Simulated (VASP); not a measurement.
**G0W0 gap of SiC (Moissanite 3C) against strain**

Wanted: the deformation potential of the gap of SiC (Moissanite 3C), from G0W0. The cell is of the zinc-blende type, one of the forms listed for this formula. The start is a cell from a database of measured crystal structures.

Calculated with VASP 6.6.1; PBE; plane waves and PAW (Si_GW, C_GW), in the first sound run; inputs show where later runs differ.

## 1. Starting point

It takes space group F-43m (No. 216, cubic). Conventional cell: a = 4.358 Å, b = 4.358 Å, c = 4.358 Å, α = 90.00°, β = 90.00°, γ = 90.00°. Si has 4 C at 1.89 Å nearest. Nearest to C lie 4 Si at 1.89 Å. Farther neighbours are not listed.

## 2. Ground state

The orbitals come from a self-consistent PBE run with a tight EDIFF and a narrow smearing. KPOINTS_OPT adds the bands along a path, which shows whether the mesh holds the band edges.

Contents of INCAR:

```
SYSTEM = SiC
PREC = Accurate
ENCUT = 440
EDIFF = 1E-08
NELM = 100
ISMEAR = 0
SIGMA = 0.01
LREAL = .FALSE.
ALGO = Normal
GGA = PE
NBANDS = 10
LORBIT = 11
LWAVE = .TRUE.
LCHARG = .FALSE.
KPAR = 8
```

Contents of POSCAR:

```
SiC
1.0
    0.0000000000      2.1790000000      2.1790000000
    2.1790000000      0.0000000000      2.1790000000
    2.1790000000      2.1790000000      0.0000000000
Si C
1 1
Direct
    0.0000000000      0.0000000000      0.0000000000
    0.7500000000      0.7500000000      0.7500000000
```

Contents of KPOINTS:

```
Automatic mesh
0
Gamma
6 6 6
0 0 0
```

Contents of KPOINTS_OPT:

```
Line mode
12
Line-mode
Reciprocal
  0.00000000   0.00000000   0.00000000 GAMMA
  0.50000000   0.00000000   0.50000000 X

  0.50000000   0.00000000   0.50000000 X
  0.50000000   0.25000000   0.75000000 W

  0.50000000   0.25000000   0.75000000 W
  0.37500000   0.37500000   0.75000000 K

  0.37500000   0.37500000   0.75000000 K
  0.00000000   0.00000000   0.00000000 GAMMA

  0.00000000   0.00000000   0.00000000 GAMMA
  0.50000000   0.50000000   0.50000000 L

  0.50000000   0.50000000   0.50000000 L
  0.62500000   0.25000000   0.62500000 U

  0.62500000   0.25000000   0.62500000 U
  0.50000000   0.25000000   0.75000000 W

  0.50000000   0.25000000   0.75000000 W
  0.50000000   0.50000000   0.50000000 L

  0.50000000   0.50000000   0.50000000 L
  0.37500000   0.37500000   0.75000000 K

  0.62500000   0.25000000   0.62500000 U
  0.50000000   0.00000000   0.50000000 X
```

PAW data sets: Si_GW and C_GW (PBE family, release 64).

Started as:

```bash
$ mpirun -np 8 vasp_std
```

The program printed:

```text
[banner, memory and clock lines left out]
running    8 mpi-ranks, on    1 nodes
 distrk:  each k-point on    1 cores,    8 groups
 distr:  one band on    1 cores,    1 groups

 POSCAR found type information on POSCAR SiC
 POSCAR found :  2 types and       2 ions
|                                                                             |
|           W    W    AA    RRRRR   N    N  II  N    N   GGGG   !!!           |
|           W    W   A  A   R    R  NN   N  II  NN   N  G    G  !!!           |
|           W    W  A    A  R    R  N N  N  II  N N  N  G       !!!           |
|           W WW W  AAAAAA  RRRRR   N  N N  II  N  N N  G  GGG   !            |
|           WW  WW  A    A  R   R   N   NN  II  N   NN  G    G                |
|           W    W  A    A  R    R  N    N  II  N    N   GGGG   !!!           |
|                                                                             |
|     For optimal performance we recommend to set                             |
|       NCORE = 2 up to number-of-cores-per-socket                            |
|     NCORE specifies how many cores store one orbital (NPAR=cpu/NCORE).      |
|     This setting can greatly improve the performance of VASP for DFT.       |
|     The default, NCORE=1 might be grossly inefficient on modern             |
|     multi-core architectures or massively parallel machines. Do your        |
|     Unfortunately you need to use the default for GW and RPA                |
|     calculations (for HF NCORE is supported but not extensively tested      |
|     yet).                                                                   |
|                                                                             |

 LDA part: xc-table for (Slater+PW92), standard interpolation
 POSCAR, INCAR and KPOINTS ok, starting setup
 FFT: planning ... GRIDC
 FFT: planning ... GRID_SOFT
 FFT: planning ... GRID
 WAVECAR not read
 entering main loop
       N       E                     dE             d eps       ncg     rms          rms(c)
DAV:   1     0.501778814076E+01    0.50178E+01   -0.44521E+03   350   0.755E+02
DAV:   2    -0.163499516294E+02   -0.21368E+02   -0.20438E+02   460   0.132E+02
DAV:   3    -0.169087141204E+02   -0.55876E+00   -0.55702E+00   428   0.178E+01
DAV:   4    -0.169139574350E+02   -0.52433E-02   -0.52412E-02   434   0.201E+00
DAV:   5    -0.169140404721E+02   -0.83037E-04   -0.83025E-04   432   0.244E-01    0.701E+00
DAV:   6    -0.151047593756E+02    0.18093E+01   -0.68007E+00   442   0.163E+01    0.212E+00
DAV:   7    -0.150428697286E+02    0.61890E-01   -0.31028E-01   424   0.351E+00    0.115E+00
DAV:   8    -0.150332292503E+02    0.96405E-02   -0.23463E-02   402   0.152E+00    0.947E-02
DAV:   9    -0.150331473093E+02    0.81941E-04   -0.11783E-03   450   0.239E-01    0.427E-02
DAV:  10    -0.150332408717E+02   -0.93562E-04   -0.18075E-04   414   0.950E-02    0.140E-02
DAV:  11    -0.150332407698E+02    0.10184E-06   -0.34398E-05   408   0.433E-02    0.308E-03
DAV:  12    -0.150332412284E+02   -0.45854E-06   -0.12144E-06   364   0.107E-02    0.617E-04
DAV:  13    -0.150332412520E+02   -0.23649E-07   -0.38105E-08   424   0.178E-03    0.225E-04
DAV:  14    -0.150332412470E+02    0.50047E-08   -0.51438E-09   216   0.573E-04
   1 F= -.15033241E+02 E0= -.15033241E+02  d E =-.629397E-85
 Start KPOINTS_OPT (optional k-point list driver)
k-point batch [1-16\120]
       N       E                     dE             ncg
DAV:   1     0.647797500447E+03   -0.27493E+04      354
DAV:   2     0.310988750867E+03   -0.33681E+03      524
DAV:   3     0.305568415895E+03   -0.54203E+01      420
DAV:   4     0.305482535595E+03   -0.85880E-01      450
DAV:   5     0.305480425344E+03   -0.21103E-02      408
DAV:   6     0.305480304676E+03   -0.12067E-03      514
DAV:   7     0.305480303876E+03   -0.79929E-06      400
DAV:   8     0.305480303865E+03   -0.11224E-07      466
DAV:   9     0.305480303866E+03    0.49499E-09      312
[...]
k-point batch [113-120\120]
       N       E                     dE             ncg
DAV:   1     0.298311478256E+04   -0.24836E+04      226
DAV:   2     0.288808231572E+04   -0.95032E+02      224
DAV:   3     0.288643838228E+04   -0.16439E+01      240
DAV:   4     0.288642680601E+04   -0.11576E-01      210
DAV:   5     0.288642662818E+04   -0.17784E-03      252
DAV:   6     0.288642662548E+04   -0.26923E-05      224
DAV:   7     0.288642662548E+04   -0.62137E-08      234
 writing wavefunctions
```

Wall time 2.6 s (8 MPI ranks of Intel Xeon 6975P-C (Granite Rapids), shared host); peak memory 1.1 GiB; 15 s of CPU time.

The logs omit lines about the potential files and the build; timing stands in the text.

Parts of OUTCAR (step 2):

```text
ion  position               nearest neighbor table
   1  0.000  0.000  0.000-   2 1.89   2 1.89   2 1.89   2 1.89
   2  0.750  0.750  0.750-   1 1.89   1 1.89   1 1.89   1 1.89

  LATTYP: Found a face centered cubic cell.
 ALAT       =     4.3580000000

 Subroutine GETGRP returns: Found 24 space group operations
 (whereof 24 operations were pure point group operations)

The static configuration has the point symmetry T_d .

 Found     16 irreducible k-points:

   k-points           NKPTS =     16   k-points in BZ     NKDIM =     16   number of bands    NBANDS=     10

   dimension x,y,z NGX =    24 NGY =   24 NGZ =   24
   dimension x,y,z NGXF=    48 NGYF=   48 NGZF=   48

   ENCUT  =  440.0 eV  32.34 Ry    5.69 a.u.   5.27  5.27  5.27*2*pi/ulx,y,z

   NELECT =       8.0000    total number of electrons

 k-points in reciprocal lattice and weights: Automatic mesh
   0.00000000  0.00000000  0.00000000       0.005
   0.16666667  0.00000000  0.00000000       0.037
   0.33333333  0.00000000  0.00000000       0.037
   0.50000000  0.00000000  0.00000000       0.019
   0.16666667  0.16666667  0.00000000       0.028
   0.33333333  0.16666667  0.00000000       0.111
   0.50000000  0.16666667  0.00000000       0.111
  -0.33333333  0.16666667  0.00000000       0.111
  -0.16666667  0.16666667  0.00000000       0.056
[...]
-0.33333333  0.33333333  0.16666667       0.111
  -0.33333333  0.50000000  0.16666667       0.056

 average (electrostatic) potential at core
       1 -64.1695       2 -45.1206

 E-fermi :   7.9187

 k-point     1 :       0.0000    0.0000    0.0000
  band No.  band energies     occupation
      1      -7.6332      2.00000
      2       7.7821      2.00000
      3       7.7821      2.00000
      4       7.7821      2.00000
      5      14.0031      0.00000
      6      15.0768      0.00000
      7      15.0768      0.00000
      8      15.0768      0.00000
      9      22.2679      0.00000
    ...

 k-point     2 :       0.1667    0.0000    0.0000
  band No.  band energies     occupation
      1      -7.0942      2.00000
      2       5.4040      2.00000
      3       7.4498      2.00000
      4       7.4498      2.00000
      5      14.1122      0.00000
      6      15.5951      0.00000
      7      15.5951      0.00000
      8      16.1248      0.00000
      9      20.7417      0.00000
    ...

 k-point     3 :       0.3333    0.0000    0.0000
  band No.  band energies     occupation
      1      -5.5678      2.00000
      2       1.5981      2.00000
      3       6.9355      2.00000
      4       6.9355      2.00000
      5      13.4538      0.00000
      6      15.4139      0.00000
      7      15.4139      0.00000
      8      17.6934      0.00000
      9      22.0459      0.00000
    ...

  Total        0.2818676      0.2818676      0.2818676      0.0000000     -0.0000000     -0.0000000
  in kB       21.8249890     21.8249890     21.8249890      0.0000000     -0.0000000     -0.0000000
  external PRESSURE =      21.8249890 kB  Pullay stress =       0.0000000 kB

  energy-cutoff  :      440.00
  volume of cell :       20.69
      direct lattice vectors                 reciprocal lattice vectors
     0.000000000  2.179000000  2.179000000    -0.229463056  0.229463056  0.229463056
     2.179000000  0.000000000  2.179000000     0.229463056 -0.229463056  0.229463056
     2.179000000  2.179000000  0.000000000     0.229463056  0.229463056 -0.229463056

 POSITION                                       TOTAL-FORCE (eV/Angst)
 -----------------------------------------------------------------------------------
      0.00000      0.00000      0.00000        -0.000000     -0.000000     -0.000000
      3.26850      3.26850      3.26850         0.000000      0.000000      0.000000
 -----------------------------------------------------------------------------------
    total drift:                                0.000000      0.000000     -0.000000

  FREE ENERGIE OF THE ION-ELECTRON SYSTEM (eV)
  ---------------------------------------------------
  free  energy   TOTEN  =       -15.0332412470 eV

  energy  without entropy=      -15.0332412470  energy(sigma->0) =      -15.03324125

 total charge
# of ion       s       p       d       tot
------------------------------------------
    1        0.688   0.950   0.210   1.848
    2        0.813   1.681   0.000   2.494
--------------------------------------------------
tot          1.501   2.631   0.210   4.342

[... 3 further parts left out ...]
```

This step gave:

```yaml
free_energy_toten: -15.03 eV
fermi_energy: 7.919 eV
pressure: 2.182 GPa
least_gap_on_mesh_and_path: 1.346 eV
least_direct_gap_on_mesh_and_path: 4.539 eV
```

The highest empty bands on the path are converged less tightly, to about 0.1 eV. The electronic bands at the labelled points (eV, zero at the valence-band top; v1 is the highest filled band, c1 the lowest empty one):

```
          point     v3     v2     v1    c1    c2     c3     c4
              Γ   0.00   0.00   0.00  6.22  7.29   7.29   7.29
0.55 of the way  -3.81  -2.14  -2.14  3.63  5.98  11.00  11.00
              X  -7.81  -3.19  -3.19  1.35  4.31  14.02  14.02
0.45 of the way  -7.55  -3.95  -3.95  2.80  5.73  12.24  13.57
              W  -7.03  -5.00  -4.70  5.20  9.43   9.45   9.76
0.45 of the way  -7.15  -5.34  -3.71  4.36  8.14  10.31  11.46
              K  -7.28  -5.55  -2.60  3.10  7.76  11.84  12.45
0.45 of the way  -4.92  -3.33  -0.69  6.47  8.06   8.41   9.20
              Γ   0.00   0.00   0.00  6.22  7.29   7.29   7.29
0.45 of the way  -3.77  -0.53  -0.53  6.07  7.92   7.92   9.10
              L  -8.55  -1.06  -1.06  5.42  7.22   7.22  10.05
0.55 of the way  -7.91  -3.70  -1.82  4.56  8.33   9.23  11.07
              U  -7.28  -5.55  -2.60  3.10  7.76  11.84  12.45
0.55 of the way  -7.15  -5.34  -3.71  4.36  8.14  10.31  11.46
              W  -7.03  -5.00  -4.70  5.20  9.43   9.45   9.76
0.55 of the way  -7.95  -3.40  -2.06  5.32  7.12   9.72  11.06
              L  -8.55  -1.06  -1.06  5.42  7.22   7.22  10.05
0.55 of the way  -7.91  -3.70  -1.82  4.56  8.33   9.23  11.07
              K  -7.28  -5.55  -2.60  3.10  7.76  11.84  12.45
      jump to U  -7.28  -5.55  -2.60  3.10  7.76  11.84  12.45
0.55 of the way  -7.67  -4.09  -3.07  1.99  5.12  13.44  13.63
              X  -7.81  -3.19  -3.19  1.35  4.31  14.02  14.02
```

Of the projections kept (Si, C), the largest for each band there; the rest of the weight can lie on other orbitals:

```
point       v3      v2       v1       c1       c2       c3       c4
    Γ   C 0.75  C 0.75   C 0.74   C 0.78  Si 0.98  Si 0.98  Si 0.98
    X  Si 0.66  C 0.58   C 0.58  Si 0.69  Si 0.92  Si 0.54  Si 0.54
    W  Si 0.69  C 0.57  Si 0.53   C 0.63  Si 0.75  Si 0.52  Si 0.82
    K  Si 0.67  C 0.51   C 0.59  Si 0.69  Si 0.60  Si 0.62  Si 0.50
    Γ   C 0.75  C 0.75   C 0.74   C 0.78  Si 0.98  Si 0.98  Si 0.98
    L  Si 0.61  C 0.67   C 0.67  Si 0.64  Si 0.93  Si 0.93   C 0.81
```

The electronic bands as a text plot (rows in eV, shown from -8.0 to 7.3 only):

```
    7.0 |++++       +         +++++      +++         +++++    +
    6.3 |++                  +  ++++++
    5.7 |  + +              +         ++++++          ++++
    5.1 |   + ++   + ++    +                +    +++++    +    +
    4.4 |       +++    +  +                  +             +    +
    3.8 |    +      +                         + +           +
    3.2 |     +         ++                     +             +
    2.5 |      +   +                                          +
    1.9 |       + +                                            +
    1.2 |        +                                              +
    0.6 |
    0.0 |*                     ******
   -0.7 | **                 ** *  * ***
   -1.3 |  **              **  **       ****           ****
   -1.9 |   **            *    *    *      ***       **    **
   -2.6 |     **        **    *      *        **      *   *  **
   -3.2 |       ***          *              *   *   **         **
   -3.9 |    *     *   *    * *                    *       *   *
   -4.5 |     *     ***    *                 *   ** *
   -5.1 |            ***  *  *        *       *  ***        * *
   -5.8 |      *        **  *          *       **            *
   -6.4 |       *          *
   -7.0 |           *******                   ******         *
   -7.7 |        ***                    *    *      **     ** ***
         Γ       X    W  K        Γ      L     U  W     L   K|U X
```

The cell has a gap of 1.35 eV on mesh and path and a pressure of +2.2 GPa, which holds the misfit of the given cell and coordinates with this functional, and any error of cutoff, mesh and data sets.

## 3. Empty bands

The next step needs empty bands that the ground-state run didn't converge, so the Hamiltonian is diagonalised exactly for NBANDS bands, in a single step. LOPTICS writes the k-derivatives of the orbitals (WAVEDER), which give the long-wavelength limit of the screening.

Contents of INCAR:

```
SYSTEM = SiC
PREC = Accurate
ENCUT = 440
ISMEAR = 0
SIGMA = 0.01
LREAL = .FALSE.
GGA = PE
NBANDS = 88
ALGO = Exact
NELM = 1
LWAVE = .TRUE.
LCHARG = .FALSE.
LOPTICS = .TRUE.
NEDOS = 1000
CSHIFT = 0.1
```

POSCAR is that of step 2.

KPOINTS is that of step 2.

Started as:

```bash
$ mpirun -np 8 vasp_std
```

The program printed:

```text
[banner, memory and clock lines left out]
running    8 mpi-ranks, on    1 nodes
 distrk:  each k-point on    8 cores,    1 groups
 distr:  one band on    1 cores,    8 groups

 POSCAR found type information on POSCAR SiC
 POSCAR found :  2 types and       2 ions
 [... a notice as in an earlier step ...]

 LDA part: xc-table for (Slater+PW92), standard interpolation
 found WAVECAR, reading the header
  number of bands has changed, file:    10 present:    88
  trying to continue reading WAVECAR, but it might fail
 POSCAR, INCAR and KPOINTS ok, starting setup
 FFT: planning ... GRIDC
 FFT: planning ... GRID_SOFT
 FFT: planning ... GRID
 reading WAVECAR
 random initialization beyond band           10
 the WAVECAR file was read successfully
 initial charge from wavefunction
 entering main loop
       N       E                     dE             d eps       ncg     rms          rms(c)
DIA:   1    -0.150332412510E+02   -0.15033E+02    0.00000E+00     0   0.000E+00
   1 F= -.15033241E+02 E0= -.15033241E+02  d E =-.723880E-18
 writing wavefunctions
 optical routines
 imaginary and real dielectric function
 recalculating local potential from charge density
 direction            1
 direction            2
 direction            3
```

Elapsed: 2 s, on 8 MPI ranks; peak memory 0.9 GiB; 9.6 s of CPU time.

From OUTCAR (step 3):

```text
The static configuration has the point symmetry T_d .

 Found     16 irreducible k-points:

   k-points           NKPTS =     16   k-points in BZ     NKDIM =     16   number of bands    NBANDS=     88

   NELECT =       8.0000    total number of electrons

 E-fermi :   7.8389

 k-point     5 :       0.1667    0.1667    0.0000
  band No.  band energies     occupation
      1      -6.9139      2.00000
      2       5.9816      2.00000
      3       6.6701      2.00000
      4       6.6701      2.00000
      5      13.3123      0.00000
      6      15.1145      0.00000
      7      16.8126      0.00000
      8      16.8126      0.00000
      9      18.6095      0.00000
    ...

  Total        0.2818146      0.2818146      0.2818146      0.0000000      0.0000000      0.0000000
  in kB       21.8208845     21.8208845     21.8208845      0.0000000      0.0000000      0.0000000
  external PRESSURE =      21.8208845 kB  Pullay stress =       0.0000000 kB

  FREE ENERGIE OF THE ION-ELECTRON SYSTEM (eV)
  ---------------------------------------------------
  free  energy   TOTEN  =       -15.0332412510 eV

  energy  without entropy=      -15.0332412510  energy(sigma->0) =      -15.03324125

 plasma frequency squared (from intraband transitions) (eV^2)
  --------------------------------------------------------------------------------------
       0.000       0.000      -0.000
      -0.000       0.000      -0.000
      -0.000       0.000       0.000

[... 14 parts as in an earlier step ...]
```

The gap is read on the k-mesh alone, so it is an upper bound where the band edges lie off the mesh.

A gap read on the k-mesh alone can miss the band edges.

Numbers from this step:

```yaml
gap_on_the_k_mesh: 1.346 eV
least_direct_gap_on_the_k_mesh: 4.539 eV
```

WAVECAR now holds 88 bands for 8 electrons. Its independent-particle dielectric tensor has xx, yy, zz = 7.8, 7.8, 7.8 on this mesh, which isn't tested for convergence in mesh or bands and lacks local fields.

[end of part 1 of 4]

[Lines on the potential files, build, host, timing and source positions are cut from VASP's logs without a mark.]

[Logs are printed without paths, hosts, clocks, repeated set-up lines and the standing remarks that a program may print on its own settings, such as how far it seeks lower states.]

[Hosts, paths, dates, database ids (printed as entryN), source tags and the programs' standing remarks are cut or masked in the printed files.]

[Pressures printed for these runs are not shown converged in the cutoff: they can be off by several GPa and have the wrong sign.]

[In band tables of VASP the shares of atoms and orbitals are scaled to a sum of 1 inside the atoms' spheres.]
